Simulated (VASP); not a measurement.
# Ba3PbO (Amm2) in VASP: single point with PBEsol

Aim: the single point of Ba3PbO with PBEsol.

Everything below comes from runs of VASP 6.6.1. Logs are shortened: lines on timing, memory, paths and dates and some standing lists are left out, and cuts for length are marked.

**1. The cell of the first run**

It takes space group Amm2 (No. 38, orthorhombic). Conventional cell: a = 5.459 Å, b = 7.720 Å, c = 7.720 Å, α = 90.00°, β = 90.00°, γ = 90.00°. Within 3.5 Å of Ba (site symmetry m) lie 2 O at 2.66 to 2.80 Å. Ba (site symmetry mm2) has 2 O at 2.73 Å within 3.6 Å. Pb (site symmetry mm2) has 12 Ba at 3.86 Å and 8 O at 4.65 to 4.81 Å within 5.1 Å. O (site symmetry mm2) has 6 Ba at 2.66 to 2.80 Å within 3.5 Å.

**2. Single point, PBEsol (atom 5 (O) moved by (-0.100, +0.000) A along [1 1 0] and z)**

INCAR

```
PREC = Accurate
ENCUT = 520
EDIFF = 1E-7
ISMEAR = 0
SIGMA = 0.15
LREAL = False
LASPH = True
NELM = 80
ALGO = Normal
ISIF = 2
LWAVE = False
LCHARG = False
GGA = PS
NBANDS = 33
```

KPOINTS

```
regular mesh
0
Gamma
  10 10 10
```

POSCAR

```
Ba3PbO
1.0
    5.4590000000      0.0000000000      0.0000000000
    0.0000000000      5.4590000000      0.0000000000
    0.0000000000      0.0000000000      5.4590000000
Ba Pb O
3 1 1
Direct
    0.0000000000      0.5000000000      0.5000000000
    0.5000000000      0.0000000000      0.5000000000
    0.5000000000      0.5000000000      0.0000000000
    0.0000000000      0.0000000000      0.0000000000
    0.4870469540      0.4870469540      0.5000000000
```

Potentials or basis: VASP PAW PBE potentials, release 64 (Ba_sv, Pb_d, O).

Run with:

```sh
> cat potpaw_PBE.64/Ba_sv/POTCAR potpaw_PBE.64/Pb_d/POTCAR potpaw_PBE.64/O/POTCAR > POTCAR
> mpirun -np 1 vasp_std > vasp.out
```

OUTCAR:

```text
PREC = Accurate
   ENCUT = 520
   EDIFF = 1E-7
   ISMEAR = 0
   LREAL = False
   LASPH = True
   NELM = 80
   ISIF = 2
   GGA = PS

 ion  position               nearest neighbor table
   1  0.000  0.500  0.500-   5 2.66   5 2.80   4 3.86   2 3.86   3 3.86   4 3.86   2 3.86   4 3.86
                             4 3.86   2 3.86   3 3.86   3 3.86   3 3.86   2 3.86
   2  0.500  0.000  0.500-   5 2.66   5 2.80   4 3.86   1 3.86   3 3.86   4 3.86   1 3.86   3 3.86
                             3 3.86   3 3.86   1 3.86   4 3.86   4 3.86   1 3.86
   3  0.500  0.500  0.000-   5 2.73   5 2.73   4 3.86   1 3.86   1 3.86   2 3.86   2 3.86   2 3.86
                             4 3.86   2 3.86   1 3.86   4 3.86   1 3.86   4 3.86
   4  0.000  0.000  0.000-   1 3.86   2 3.86   3 3.86   1 3.86   2 3.86   1 3.86   3 3.86   1 3.86
                             2 3.86   3 3.86   2 3.86   3 3.86
   5  0.487  0.487  0.500-   1 2.66   2 2.66   3 2.73   3 2.73   1 2.80   2 2.80

  LATTYP: Found a simple cubic cell.
 ALAT       =     5.4590000000

  Lattice vectors:

 A1 = (   5.4590000000,   0.0000000000,   0.0000000000)
 A2 = (   0.0000000000,   5.4590000000,   0.0000000000)
 A3 = (   0.0000000000,   0.0000000000,   5.4590000000)

Analysis of symmetry for initial positions (statically):
=====================================================================
 Subroutine PRICEL returns:
 Original cell was already a primitive cell.

 Routine SETGRP: Setting up the symmetry group for a
 simple cubic supercell.

 Subroutine GETGRP returns: Found  4 space group operations
 (whereof  4 operations were pure point group operations)
 out of a pool of 48 trial point group operations.

The static configuration has the point symmetry C_2v.

Analysis of symmetry for dynamics (positions and initial velocities):
=====================================================================
 Subroutine PRICEL returns:
 Original cell was already a primitive cell.

 Routine SETGRP: Setting up the symmetry group for a
 simple cubic supercell.

 Subroutine GETGRP returns: Found  4 space group operations
 (whereof  4 operations were pure point group operations)
 out of a pool of 48 trial point group operations.

The dynamic configuration has the point symmetry C_2v.

 Subroutine INISYM returns: Found  4 space group operations
 (whereof  4 operations are pure point group operations),
 and found     1 'primitive' translations

----------------------------------------------------------------------------------------

                                     Primitive cell

  volume of cell :     162.6819

  direct lattice vectors                    reciprocal lattice vectors
     5.459000000  0.000000000  0.000000000     0.183183733  0.000000000  0.000000000
     0.000000000  5.459000000  0.000000000     0.000000000  0.183183733  0.000000000
     0.000000000  0.000000000  5.459000000     0.000000000  0.000000000  0.183183733

  length of vectors
     5.459000000  5.459000000  5.459000000     0.183183733  0.183183733  0.183183733

  position of ions in fractional coordinates (direct lattice)
     0.000000000  0.500000000  0.500000000
     0.500000000  0.000000000  0.500000000
     0.500000000  0.500000000  0.000000000
     0.000000000  0.000000000  0.000000000
     0.487046954  0.487046954  0.500000000

  ion indices of the primitive-cell ions
   primitive index   ion index
                 1           1
                 2           2
                 3           3
                 4           4
                 5           5

----------------------------------------------------------------------------------------

 KPOINTS: regular mesh

Automatic generation of k-mesh.
 Grid dimensions read from file:
 generate k-points for:   10   10   10

 Generating k-lattice:

  Cartesian coordinates                     Fractional coordinates (reciprocal lattice)
     0.018318373  0.000000000  0.000000000     0.100000000  0.000000000  0.000000000
     0.000000000  0.018318373  0.000000000     0.000000000  0.100000000  0.000000000
     0.000000000  0.000000000  0.018318373     0.000000000  0.000000000  0.100000000

  Length of vectors
     0.018318373  0.018318373  0.018318373

  Shift w.r.t. Gamma in fractional coordinates (k-lattice)
     0.000000000  0.000000000  0.000000000

 Subroutine IBZKPT returns following result:
 ===========================================

 Found    186 irreducible k-points:

 Following reciprocal coordinates:
            Coordinates               Weight
  0.000000  0.000000  0.000000      1.000000
  0.100000  0.000000  0.000000      4.000000
  0.000000  0.000000  0.100000      2.000000
  0.200000  0.000000  0.000000      4.000000
  0.000000  0.000000  0.200000      2.000000
  0.300000  0.000000  0.000000      4.000000
[... 16 lines left out ...]
  0.400000  0.100000  0.000000      4.000000
  0.000000  0.400000  0.100000      8.000000
 [... further k-points ...]
   k-points           NKPTS =    186   k-points in BZ     NKDIM =    186   number of bands    NBANDS=     33
   number of dos      NEDOS =    301   number of ions     NIONS =      5
   total plane-waves  NPLWV =  74088
   dimension x,y,z NGX =    42 NGY =   42 NGZ =   42
   dimension x,y,z NGXF=    84 NGYF=   84 NGZF=   84
   ions per type =               3   1   1
   NGX,Y,Z   is equivalent  to a cutoff of  12.79, 12.79, 12.79 a.u.
   NGXF,Y,Z  is equivalent  to a cutoff of  25.58, 25.58, 25.58 a.u.
 SYSTEM =  unknown system
   PREC   = accura    normal or accurate (medium, high low for compatibility)
   ISTART =      0    job   : 0-new  1-cont  2-samecut
   ICHARG =      2    charge: 1-file 2-atom 10-const
   ISPIN  =      1    spin polarized calculation?
   LNONCOLLINEAR =      F non collinear calculations
   LSORBIT =      F    spin-orbit coupling
   LASPH  =      T    aspherical Exc in radial PAW
   ENCUT  =  520.0 eV  38.22 Ry    6.18 a.u.  10.15 10.15 10.15*2*pi/ulx,y,z
   NELM   =     80;   NELMIN=  2; NELMDL= -5     # of ELM steps
   EDIFF  = 0.1E-06   stopping-criterion for ELM
   LREAL  =      F    real-space projection
   EDIFFG = 0.1E-05   stopping-criterion for IOM
   NSW    =      0    number of steps for IOM
   IBRION =     -1    ionic relax: 0-MD 1-quasi-New 2-CG
   NFREE  =      0    steps in history (QN), initial steepest desc. (CG)
   ISIF   =      2    stress and relaxation
   ISYM   =      2    0-nonsym 1-usesym 2-fastsym
   POTIM  = 0.5000    time-step for ionic-motion
   TEBEG  =    0.0;   TEEND  =   0.0 temperature during run
   PSTRESS=    0.0 pullay stress
   NELECT =      50.0000    total number of electrons
   NUPDOWN=      -1.0000    fix difference up-down
   EMIN   =  10.00;   EMAX   =-10.00  energy-range for DOS
   EFERMI =   0.00;   METHOD = LEGACY
   ISMEAR =     0;   SIGMA  =   0.15  broadening in eV -4-tet -1-fermi 0-gaus
   EFERMI_NEDOS =   21; number of points for ismear=-14 and -15
   IALGO  =     38    algorithm
   IMIX   =      4    mixing-type and parameters
     AMIX     =   0.40;   BMIX     =  1.00
     AMIX_MAG =   1.60;   BMIX_MAG =  1.00
  volume/ion in A,a.u.               =      32.54       219.57
  Fermi-wavevector in a.u.,A,eV,Ry     =   1.104804  2.087776 16.607148  1.220591
  Thomas-Fermi vector in A             =   2.241282
   LORBIT       =      0    0 simple, 1 ext, 2 COOP (PROOUT), +10 PAW based schemes
   GGA     = PS    functional components
   LHFCALC =     F    Hartree Fock is set to
   AEXX    =    0.0000 exact exchange contribution
   IVDW    =     0    specifies the selected vdW correction
   LEPSILON=     F    determine dielectric tensor
   LRPA    =     F    only Hartree local field effects (RPA)
 non-spin polarized calculation
 Gauss-broadening in eV      SIGMA  =   0.15
  energy-cutoff  :      520.00
  volume of cell :      162.68
 maximum number of plane-waves:      4416
 NGX is ok and might be reduce to    42
   NGX = 21   NGY = 21   NGZ = 21

 number of electron      50.0000002 magnetization

 Free energy of the ion-electron system (eV)
  ---------------------------------------------------
  ext. energy  EPLUGINS =         0.00000000
  ---------------------------------------------------
  free energy    TOTEN  =       -22.64542293 eV

  energy without entropy =      -22.64058832  energy(sigma->0) =      -22.64300562

 E-fermi :   3.7045     XC(G=0):  -9.2805

 val. band max:        3.6986653101   @ k =   0.0000   0.0000   0.1000
 cond. band min:       3.7072643115   @ k =   0.1000   0.0000   0.0000
 fundamental gap:      0.0085990014
 Fermi energy:         3.7045265849

 k-point     1 :       0.0000    0.0000    0.0000
  band No.  band energies     occupation
      1     -24.6801      2.00000
      2     -24.4196      2.00000
      3     -24.4126      2.00000
      4     -13.9072      2.00000
      5     -12.0556      2.00000
      6     -12.0555      2.00000
[... 25 lines left out ...]
     32       6.9212      0.00000
     33       7.2870      0.00000

 k-point     2 :       0.1000    0.0000    0.0000
  band No.  band energies     occupation
      1     -24.6744      2.00000
      2     -24.4220      2.00000
      3     -24.4156      2.00000
      4     -13.9321      2.00000
      5     -12.0569      2.00000
      6     -12.0568      2.00000
[... 25 lines left out ...]
     32       7.0156      0.00000
     33       7.1595      0.00000

 k-point     3 :       0.0000    0.0000    0.1000
  band No.  band energies     occupation
      1     -24.6743      2.00000
      2     -24.4252      2.00000
      3     -24.4125      2.00000
      4     -13.9320      2.00000
      5     -12.0568      2.00000
      6     -12.0568      2.00000
[... 25 lines left out ...]
     32       7.0143      0.00000
     33       7.1525      0.00000

 k-point     4 :       0.2000    0.0000    0.0000
  band No.  band energies     occupation
      1     -24.6582      2.00000
      2     -24.4359      2.00000
      3     -24.4171      2.00000
      4     -13.9945      2.00000
      5     -12.0603      2.00000
      6     -12.0602      2.00000
[... 673 lines left out ...]
     32       6.6981      0.00000
     33       7.4407      0.00000

 k-point    23 :       0.4000    0.1000    0.0000
  band No.  band energies     occupation
      1     -24.6039      2.00000
      2     -24.4837      2.00000
      3     -24.4209      2.00000
      4     -14.1472      2.00000
      5     -12.0676      2.00000
      6     -12.0668      2.00000
[... 25 lines left out ...]
     32       6.5793      0.00000
     33       7.2950      0.00000

 k-point    24 :       0.0000    0.4000    0.1000
  band No.  band energies     occupation
      1     -24.6038      2.00000
      2     -24.4838      2.00000
      3     -24.4209      2.00000
      4     -14.1469      2.00000
      5     -12.0677      2.00000
      6     -12.0667      2.00000
[... 25 lines left out ...]
     32       6.5782      0.00000
     33       7.3501      0.00000

 [... further k-points ...]
[... 5 lines left out ...]
  --------------------------------------------------------------------------------------
  -------------------------------------------------------------------------------------
  Total       -0.0889877     -0.0889877     -0.1700545      0.0071413      0.0000000      0.0000000
  in kB       -0.8763979     -0.8763979     -1.6747867      0.0703318      0.0000000      0.0000000
  external PRESSURE =      -1.1425275 kB  Pullay stress =       0.0000000 kB

 VOLUME and BASIS-vectors are now :
 -----------------------------------------------------------------------------
  energy-cutoff  :      520.00
  volume of cell :      162.68
      direct lattice vectors                 reciprocal lattice vectors
     5.459000000  0.000000000  0.000000000     0.183183733  0.000000000  0.000000000
     0.000000000  5.459000000  0.000000000     0.000000000  0.183183733  0.000000000
     0.000000000  0.000000000  5.459000000     0.000000000  0.000000000  0.183183733

 POSITION                                       TOTAL-FORCE (eV/Angst)
 -----------------------------------------------------------------------------------
      0.00000      2.72950      2.72950        -0.038248     -0.030848      0.000000
      2.72950      0.00000      2.72950        -0.030848     -0.038248      0.000000
      2.72950      2.72950      0.00000        -0.031900     -0.031900      0.000000
      0.00000      0.00000      0.00000        -0.018153     -0.018153      0.000000
      2.65879      2.65879      2.72950         0.119148      0.119148      0.000000
 -----------------------------------------------------------------------------------
    total drift:                               -0.000009     -0.000009     -0.000001

  FREE ENERGIE OF THE ION-ELECTRON SYSTEM (eV)
  ---------------------------------------------------
  free  energy   TOTEN  =       -22.6454229329 eV

  energy  without entropy=      -22.6405883166  energy(sigma->0) =      -22.64300562
```

Run time: 9.7 min. Hardware: 1 thread of Intel Xeon 6975P-C (Granite Rapids), shared host; peak memory 0.93 GiB.

Results:

| Quantity | Value |
| --- | --- |
| Free energy | -22.6454 eV |
| Pressure | -0.1 GPa |
| Largest force | 0.169 eV/Å |
| Band gap on the k mesh | zero (band 25 reaches 3.81 eV, above the bottom of band 26 at 3.72 eV) |

Forces on the atoms (eV/Å):
```
Ba  -0.038 -0.031  0.000
Ba  -0.031 -0.038  0.000
Ba  -0.032 -0.032  0.000
Pb  -0.018 -0.018  0.000
O    0.119  0.119  0.000
```

Caveat: the cell differs from its parent crystal (atom 5 (O) moved by (-0.100, +0.000) A along [1 1 0] and z); the PAW data sets were made with another functional, which shifts forces and pressure a little; spin-orbit coupling is left out, which moves the levels of the heavy elements.
